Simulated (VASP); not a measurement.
# MgSc (Pm-3m) in VASP: further runs

One crystal, MgSc, is run at these levels: PBEsol; tasks: single point, relaxation of cell and atoms.

Program: VASP 6.6.1. These are calculated values, not measurements. Logs are shortened: lines on timing, memory, paths and dates and some standing lists are left out, and cuts for length are marked.

## (1) The structure

Symmetry: Pm-3m, No. 221, cubic system. Conventional cell: a = 3.563 Å, b = 3.563 Å, c = 3.563 Å, α = 90.00°, β = 90.00°, γ = 90.00°. Mg (site symmetry m-3m) is surrounded by 8 Sc at 3.09 Å. Sc (site symmetry m-3m) is surrounded by 8 Mg at 3.09 Å.

The cell comes from a database or a generator and needn't be the stable form of this composition.

## (2) Single point, PBEsol

INCAR

```
PREC = Accurate
ENCUT = 520
EDIFF = 1E-7
ISMEAR = 0
SIGMA = 0.1
LREAL = False
LASPH = True
NELM = 100
ALGO = Normal
ISIF = 2
LWAVE = False
LCHARG = True
GGA = PS
LELF = True
LVHAR = True
NBANDS = 14
```

KPOINTS

```
regular mesh
0
Gamma
  12 12 12
```

POSCAR

```
MgSc
1.0
    3.5631223900      0.0000000000      0.0000000000
    0.0000000000      3.5631223900      0.0000000000
    0.0000000000      0.0000000000      3.5631223900
Mg Sc
1 1
Direct
    0.0000000000      0.0000000000      0.0000000000
    0.5000000000      0.5000000000      0.5000000000
```

Potentials or basis: VASP PAW PBE potentials, release 64 (Mg, Sc_sv).

Started as:

```console
> cat potpaw_PBE.64/Mg/POTCAR potpaw_PBE.64/Sc_sv/POTCAR > POTCAR
> mpirun -np 1 vasp_std > vasp.out
```

OUTCAR:

```text
PREC = Accurate
   ENCUT = 520
   EDIFF = 1E-7
   ISMEAR = 0
   LREAL = False
   LASPH = True
   NELM = 100
   ISIF = 2
   GGA = PS

 ion  position               nearest neighbor table
   1  0.000  0.000  0.000-   2 3.09   2 3.09   2 3.09   2 3.09   2 3.09   2 3.09   2 3.09   2 3.09

   2  0.500  0.500  0.500-   1 3.09   1 3.09   1 3.09   1 3.09   1 3.09   1 3.09   1 3.09   1 3.09

  LATTYP: Found a simple cubic cell.
 ALAT       =     3.5631223900

  Lattice vectors:

 A1 = (   3.5631223900,   0.0000000000,   0.0000000000)
 A2 = (   0.0000000000,   3.5631223900,   0.0000000000)
 A3 = (   0.0000000000,   0.0000000000,   3.5631223900)

Analysis of symmetry for initial positions (statically):
=====================================================================
 Subroutine PRICEL returns:
 Original cell was already a primitive cell.

 Routine SETGRP: Setting up the symmetry group for a
 simple cubic supercell.

 Subroutine GETGRP returns: Found 48 space group operations
 (whereof 48 operations were pure point group operations)
 out of a pool of 48 trial point group operations.

The static configuration has the point symmetry O_h .

Analysis of symmetry for dynamics (positions and initial velocities):
=====================================================================
 Subroutine PRICEL returns:
 Original cell was already a primitive cell.

 Routine SETGRP: Setting up the symmetry group for a
 simple cubic supercell.

 Subroutine GETGRP returns: Found 48 space group operations
 (whereof 48 operations were pure point group operations)
 out of a pool of 48 trial point group operations.

The dynamic configuration has the point symmetry O_h .

 Subroutine INISYM returns: Found 48 space group operations
 (whereof 48 operations are pure point group operations),
 and found     1 'primitive' translations

----------------------------------------------------------------------------------------

                                     Primitive cell

  volume of cell :      45.2368

  direct lattice vectors                    reciprocal lattice vectors
     3.563122390  0.000000000  0.000000000     0.280652723  0.000000000  0.000000000
     0.000000000  3.563122390  0.000000000     0.000000000  0.280652723  0.000000000
     0.000000000  0.000000000  3.563122390     0.000000000  0.000000000  0.280652723

  length of vectors
     3.563122390  3.563122390  3.563122390     0.280652723  0.280652723  0.280652723

  position of ions in fractional coordinates (direct lattice)
     0.000000000  0.000000000  0.000000000
     0.500000000  0.500000000  0.500000000

  ion indices of the primitive-cell ions
   primitive index   ion index
                 1           1
                 2           2

----------------------------------------------------------------------------------------

 KPOINTS: regular mesh

Automatic generation of k-mesh.
 Grid dimensions read from file:
 generate k-points for:   12   12   12

 Generating k-lattice:

  Cartesian coordinates                     Fractional coordinates (reciprocal lattice)
     0.023387727  0.000000000  0.000000000     0.083333333  0.000000000  0.000000000
     0.000000000  0.023387727  0.000000000     0.000000000  0.083333333  0.000000000
     0.000000000  0.000000000  0.023387727     0.000000000  0.000000000  0.083333333

  Length of vectors
     0.023387727  0.023387727  0.023387727

  Shift w.r.t. Gamma in fractional coordinates (k-lattice)
     0.000000000  0.000000000  0.000000000

 Subroutine IBZKPT returns following result:
 ===========================================

 Found     84 irreducible k-points:

 Following reciprocal coordinates:
            Coordinates               Weight
  0.000000  0.000000  0.000000      1.000000
  0.083333  0.000000  0.000000      6.000000
  0.166667  0.000000  0.000000      6.000000
  0.250000  0.000000  0.000000      6.000000
  0.333333  0.000000  0.000000      6.000000
  0.416667  0.000000  0.000000      6.000000
[... 16 lines left out ...]
  0.333333  0.333333  0.000000     12.000000
  0.416667  0.333333  0.000000     24.000000
 [... further k-points ...]
   k-points           NKPTS =     84   k-points in BZ     NKDIM =     84   number of bands    NBANDS=     14
   number of dos      NEDOS =    301   number of ions     NIONS =      2
   total plane-waves  NPLWV =  21952
   dimension x,y,z NGX =    28 NGY =   28 NGZ =   28
   dimension x,y,z NGXF=    56 NGYF=   56 NGZF=   56
   ions per type =               1   1
   NGX,Y,Z   is equivalent  to a cutoff of  13.06, 13.06, 13.06 a.u.
   NGXF,Y,Z  is equivalent  to a cutoff of  26.13, 26.13, 26.13 a.u.
 SYSTEM =  unknown system
   PREC   = accura    normal or accurate (medium, high low for compatibility)
   ISTART =      0    job   : 0-new  1-cont  2-samecut
   ICHARG =      2    charge: 1-file 2-atom 10-const
   ISPIN  =      1    spin polarized calculation?
   LNONCOLLINEAR =      F non collinear calculations
   LSORBIT =      F    spin-orbit coupling
   LASPH  =      T    aspherical Exc in radial PAW
   ENCUT  =  520.0 eV  38.22 Ry    6.18 a.u.   6.63  6.63  6.63*2*pi/ulx,y,z
   NELM   =    100;   NELMIN=  2; NELMDL= -5     # of ELM steps
   EDIFF  = 0.1E-06   stopping-criterion for ELM
   LREAL  =      F    real-space projection
   EDIFFG = 0.1E-05   stopping-criterion for IOM
   NSW    =      0    number of steps for IOM
   IBRION =     -1    ionic relax: 0-MD 1-quasi-New 2-CG
   NFREE  =      0    steps in history (QN), initial steepest desc. (CG)
   ISIF   =      2    stress and relaxation
   ISYM   =      2    0-nonsym 1-usesym 2-fastsym
   POTIM  = 0.5000    time-step for ionic-motion
   TEBEG  =    0.0;   TEEND  =   0.0 temperature during run
   PSTRESS=    0.0 pullay stress
   NELECT =      13.0000    total number of electrons
   NUPDOWN=      -1.0000    fix difference up-down
   EMIN   =  10.00;   EMAX   =-10.00  energy-range for DOS
   EFERMI =   0.00;   METHOD = LEGACY
   ISMEAR =     0;   SIGMA  =   0.10  broadening in eV -4-tet -1-fermi 0-gaus
   EFERMI_NEDOS =   21; number of points for ismear=-14 and -15
   IALGO  =     38    algorithm
   IMIX   =      4    mixing-type and parameters
     AMIX     =   0.40;   BMIX     =  1.00
     AMIX_MAG =   1.60;   BMIX_MAG =  1.00
  volume/ion in A,a.u.               =      22.62       152.64
  Fermi-wavevector in a.u.,A,eV,Ry     =   1.080335  2.041538 15.879689  1.167124
  Thomas-Fermi vector in A             =   2.216324
   LORBIT       =      0    0 simple, 1 ext, 2 COOP (PROOUT), +10 PAW based schemes
   GGA     = PS    functional components
   LHFCALC =     F    Hartree Fock is set to
   AEXX    =    0.0000 exact exchange contribution
   IVDW    =     0    specifies the selected vdW correction
   LEPSILON=     F    determine dielectric tensor
   LRPA    =     F    only Hartree local field effects (RPA)
 non-spin polarized calculation
 Gauss-broadening in eV      SIGMA  =   0.10
  energy-cutoff  :      520.00
  volume of cell :       45.24
 maximum number of plane-waves:      1240
 NGX is ok and might be reduce to    28
   NGX = 13   NGY = 13   NGZ = 13

 number of electron      13.0000004 magnetization

 Free energy of the ion-electron system (eV)
  ---------------------------------------------------
  ext. energy  EPLUGINS =         0.00000000
  ---------------------------------------------------
  free energy    TOTEN  =        -8.39836333 eV

  energy without entropy =       -8.38476753  energy(sigma->0) =       -8.39156543

 E-fermi :   3.1885     XC(G=0):  -9.4888

 val. band max:        3.1865662469   @ k =   0.1667   0.0833   0.0000
 cond. band min:       3.1980069178   @ k =   0.1667   0.0000   0.0000
 fundamental gap:      0.0114406709
 Fermi energy:         3.1884798632

 k-point     1 :       0.0000    0.0000    0.0000
  band No.  band energies     occupation
      1     -46.3212      2.00000
      2     -24.9935      2.00000
      3     -24.9935      2.00000
      4     -24.9935      2.00000
      5      -2.8368      2.00000
      6       3.0600      1.93070
      7       3.0600      1.93070
      8       5.6602      0.00000
      9       5.6602      0.00000
     10       5.6602      0.00000
     11       8.5167      0.00000
     12       8.5167      0.00000
     13       8.5167      0.00000
     14      11.8126      0.00000

 k-point     2 :       0.0833    0.0000    0.0000
  band No.  band energies     occupation
      1     -46.3207      2.00000
      2     -24.9999      2.00000
      3     -24.9930      2.00000
      4     -24.9930      2.00000
      5      -2.7463      2.00000
      6       3.0329      1.97216
      7       3.0960      1.80884
      8       5.5451      0.00000
      9       5.5451      0.00000
     10       5.6692      0.00000
     11       8.0610      0.00000
     12       8.6996      0.00000
     13       8.6996      0.00000
     14      11.7049      0.00000

 k-point     3 :       0.1667    0.0000    0.0000
  band No.  band energies     occupation
      1     -46.3195      2.00000
      2     -25.0172      2.00000
      3     -24.9915      2.00000
      4     -24.9915      2.00000
      5      -2.4778      2.00000
      6       2.8949      1.99997
      7       3.1980      0.89282
      8       5.2775      0.00000
      9       5.2775      0.00000
     10       5.6942      0.00000
     11       7.2647      0.00000
     12       9.1724      0.00000
     13       9.1724      0.00000
     14      11.4044      0.00000
[... 324 lines left out ...]
 k-point    23 :       0.3333    0.3333    0.0000
  band No.  band energies     occupation
      1     -46.3111      2.00000
      2     -25.0568      2.00000
      3     -25.0552      2.00000
      4     -24.9816      2.00000
      5      -0.2487      2.00000
      6       2.3471      2.00000
      7       2.9378      1.99961
      8       4.1105      0.00000
      9       4.8812      0.00000
     10       5.0206      0.00000
     11       6.6468      0.00000
     12       7.9295      0.00000
     13       9.9603      0.00000
     14      12.2172      0.00000

 k-point    24 :       0.4167    0.3333    0.0000
  band No.  band energies     occupation
      1     -46.3099      2.00000
      2     -25.0725      2.00000
      3     -25.0540      2.00000
      4     -24.9801      2.00000
      5       0.3167      2.00000
      6       1.8844      2.00000
      7       3.1436      1.47469
      8       3.9259      0.00000
      9       4.7875      0.00000
     10       5.0130      0.00000
     11       6.5169      0.00000
     12       8.0434      0.00000
     13       9.3700      0.00000
     14      12.6870      0.00000

 [... further k-points ...]
[... 5 lines left out ...]
  --------------------------------------------------------------------------------------
  -------------------------------------------------------------------------------------
  Total        0.0093275      0.0093275      0.0093275     -0.0000000     -0.0000000      0.0000000
  in kB        0.3303587      0.3303587      0.3303587     -0.0000000     -0.0000000      0.0000000
  external PRESSURE =       0.3303587 kB  Pullay stress =       0.0000000 kB

 VOLUME and BASIS-vectors are now :
 -----------------------------------------------------------------------------
  energy-cutoff  :      520.00
  volume of cell :       45.24
      direct lattice vectors                 reciprocal lattice vectors
     3.563122390  0.000000000  0.000000000     0.280652723  0.000000000  0.000000000
     0.000000000  3.563122390  0.000000000     0.000000000  0.280652723  0.000000000
     0.000000000  0.000000000  3.563122390     0.000000000  0.000000000  0.280652723

 POSITION                                       TOTAL-FORCE (eV/Angst)
 -----------------------------------------------------------------------------------
      0.00000      0.00000      0.00000         0.000000      0.000000      0.000000
      1.78156      1.78156      1.78156         0.000000      0.000000      0.000000
 -----------------------------------------------------------------------------------
    total drift:                                0.000000      0.000000      0.000000

  FREE ENERGIE OF THE ION-ELECTRON SYSTEM (eV)
  ---------------------------------------------------
  free  energy   TOTEN  =        -8.3983633274 eV

  energy  without entropy=       -8.3847675294  energy(sigma->0) =       -8.39156543
```

Wall time 46 s (1 thread of Intel Xeon Platinum 8375C at 2.90GHz (Ice Lake), shared host); peak memory 0.2 GiB.

What came out:

- Free energy: -8.3984 eV
- Pressure: 0.0 GPa
- Band gap on the k mesh: none (metal or under the smearing width)

Levels at points of the mesh, in eV from the Fermi level:
```tsv
k point	band 5	band 6	band 7	band 8	band 9	band 10
(0.00, 0.00, 0.00)	-6.03	-0.13	-0.13	2.47	2.47	2.47
(0.50, 0.00, 0.00)	-3.09	-3.08	0.50	1.32	1.32	2.61
(0.50, 0.50, 0.00)	-2.18	-0.41	-0.28	-0.28	1.63	1.63
(0.50, 0.50, 0.50)	-0.98	-0.98	-0.98	3.04	3.04	3.04
```

Caveat: the PAW data sets were made with another functional, which shifts forces and pressure a little.

## (3) Relaxation of cell and atoms, PBEsol

This run uses another cell than the first one, of 23.26 Å³/atom, 1.028 times its volume.

INCAR

```
SYSTEM = MgSc
  PREC = Accurate
  ENCUT = 600
  EDIFF = 1E-6
  ISMEAR = 0
  SIGMA = 0.1
  LREAL = .FALSE.
  LASPH = .TRUE.
  NELM = 100
  ALGO = Normal
  ISIF = 3
  LWAVE = .FALSE.
  LCHARG = .FALSE.
  GGA = PS
  IBRION = 2
  NSW = 100
  EDIFFG = -0.005
```

KPOINTS

```
regular mesh
0
G
  12 12 12
  0 0 0
```

POSCAR

```
MgSc
1.0
    3.5964512400      0.0000000000      0.0000000000
    0.0000000000      3.5964512400      0.0000000000
    0.0000000000      0.0000000000      3.5964512400
Mg Sc
1 1
Direct
    0.0000000000      0.0000000000      0.0000000000
    0.5000000000      0.5000000000      0.5000000000
```

Potentials or basis: VASP PAW PBE potentials, release 64 (Mg, Sc_sv).

Started as:

```console
> cat potpaw_PBE.64/Mg/POTCAR potpaw_PBE.64/Sc_sv/POTCAR > POTCAR
> mpirun -np 1 vasp_std > vasp.out
```

OUTCAR:

```text
SYSTEM = MgSc
   PREC = Accurate
   ENCUT = 600
   EDIFF = 1E-6
   ISMEAR = 0
   LREAL = .FALSE.
   LASPH = .TRUE.
   NELM = 100
   ISIF = 3
   GGA = PS
   IBRION = 2
   NSW = 100
   EDIFFG = -0.005

 ion  position               nearest neighbor table
   1  0.000  0.000  0.000-   2 3.11   2 3.11   2 3.11   2 3.11   2 3.11   2 3.11   2 3.11   2 3.11

   2  0.500  0.500  0.500-   1 3.11   1 3.11   1 3.11   1 3.11   1 3.11   1 3.11   1 3.11   1 3.11

  LATTYP: Found a simple cubic cell.
 ALAT       =     3.5964512400

  Lattice vectors:

 A1 = (   3.5964512400,   0.0000000000,   0.0000000000)
 A2 = (   0.0000000000,   3.5964512400,   0.0000000000)
 A3 = (   0.0000000000,   0.0000000000,   3.5964512400)

Analysis of symmetry for initial positions (statically):
=====================================================================
 Subroutine PRICEL returns:
 Original cell was already a primitive cell.

 Routine SETGRP: Setting up the symmetry group for a
 simple cubic supercell.

 Subroutine GETGRP returns: Found 48 space group operations
 (whereof 48 operations were pure point group operations)
 out of a pool of 48 trial point group operations.

The static configuration has the point symmetry O_h .

Analysis of symmetry for dynamics (positions and initial velocities):
[... 170 lines left out ...]
  Total       -0.3759258     -0.3759258     -0.3759258     -0.0000000     -0.0000000      0.0000000
  in kB      -12.9476256    -12.9476256    -12.9476256     -0.0000000     -0.0000000      0.0000000
  external PRESSURE =     -12.9476256 kB  Pullay stress =       0.0000000 kB
[... 59 lines left out ...]
--------------------------------------- Ionic step        3  -------------------------------------------

 number of electron      13.0000002 magnetization

 Free energy of the ion-electron system (eV)
  ---------------------------------------------------
  ext. energy  EPLUGINS =         0.00000000
  ---------------------------------------------------
  free energy    TOTEN  =        -8.39899462 eV

  energy without entropy =       -8.38538911  energy(sigma->0) =       -8.39219187

 E-fermi :   3.1814     XC(G=0):  -9.4840

 val. band max:        3.1799234219   @ k =   0.1667   0.0833   0.0000
 cond. band min:       3.1914044032   @ k =   0.1667   0.0000   0.0000
 fundamental gap:      0.0114809813
 Fermi energy:         3.1813819850

 k-point     1 :       0.0000    0.0000    0.0000
  band No.  band energies     occupation
      1     -46.3323      2.00000
      2     -25.0049      2.00000
      3     -25.0049      2.00000
      4     -25.0049      2.00000
      5      -2.8402      2.00000
      6       3.0537      1.92911
      7       3.0537      1.92911
      8       5.6488      0.00000
      9       5.6488      0.00000
     10       5.6488      0.00000
[... 287 lines left out ...]
 k-point    24 :       0.4167    0.3333    0.0000
  band No.  band energies     occupation
      1     -46.3211      2.00000
      2     -25.0836      2.00000
      3     -25.0651      2.00000
      4     -24.9916      2.00000
      5       0.3108      2.00000
      6       1.8777      2.00000
      7       3.1358      1.48058
      8       3.9176      0.00000
      9       4.7779      0.00000
     10       5.0030      0.00000

 [... further k-points ...]
[... 5 lines left out ...]
  --------------------------------------------------------------------------------------
  -------------------------------------------------------------------------------------
  Total        0.0012030      0.0012030      0.0012030      0.0000000      0.0000000     -0.0000000
  in kB        0.0425523      0.0425523      0.0425523      0.0000000      0.0000000     -0.0000000
  external PRESSURE =       0.0425523 kB  Pullay stress =       0.0000000 kB
[... 17 lines left out ...]
  FREE ENERGIE OF THE ION-ELECTRON SYSTEM (eV)
  ---------------------------------------------------
  free  energy   TOTEN  =        -8.3989946238 eV

  energy  without entropy=       -8.3853891130  energy(sigma->0) =       -8.39219187

 reached required accuracy - stopping structural energy minimisation
```

It took 76 s on 1 thread of Intel Xeon Platinum 8375C at 2.90GHz (Ice Lake), shared host; peak memory 0.22 GiB.

What came out:

| Property | Result |
| --- | --- |
| Free energy | -8.3990 eV |
| Relaxed volume | 22.65 Å³/atom |
| Relaxed cell | a = 3.565 Å, b = 3.565 Å, c = 3.565 Å, α = 90.00°, β = 90.00°, γ = 90.00° |
| Space group after relaxing (to 0.05 Å) | Pm-3m (No. 221) |
| Energy gained by relaxing | 2.6 meV/atom |
| Ionic steps | 3 |
| Pressure after relaxing | 0.0 GPa |
| Band gap on the k mesh | none (metal or under the smearing width) |

The path:
```
step  energy change (eV)  largest force (eV/Å)  pressure (GPa)  volume (Å³)
   1              0.0000                0.0000           -1.29        46.52
   2             -0.0052                0.0000            0.04        45.26
   3             -0.0052                0.0000            0.00        45.30
```

Final structure:
```
Mg Sc
1.0
     3.56468    0.00000    0.00000
     0.00000    3.56468    0.00000
     0.00000    0.00000    3.56468
Mg Sc
1 1
Cartesian
  0.0000 0.0000 0.0000
  1.7823 1.7823 1.7823
```

Levels at points of the mesh, in eV from the Fermi level:
| k point | band 5 | band 6 | band 7 | band 8 | band 9 | band 10 |
| --- | --- | --- | --- | --- | --- | --- |
| (0.00, 0.00, 0.00) | -6.02 | -0.13 | -0.13 | 2.47 | 2.47 | 2.47 |
| (0.50, 0.00, 0.00) | -3.09 | -3.08 | 0.50 | 1.32 | 1.32 | 2.61 |
| (0.50, 0.50, 0.00) | -2.18 | -0.41 | -0.28 | -0.28 | 1.63 | 1.63 |
| (0.50, 0.50, 0.50) | -0.98 | -0.98 | -0.98 | 3.03 | 3.03 | 3.03 |

Caveat: the PAW data sets were made with another functional, which shifts forces and pressure a little.
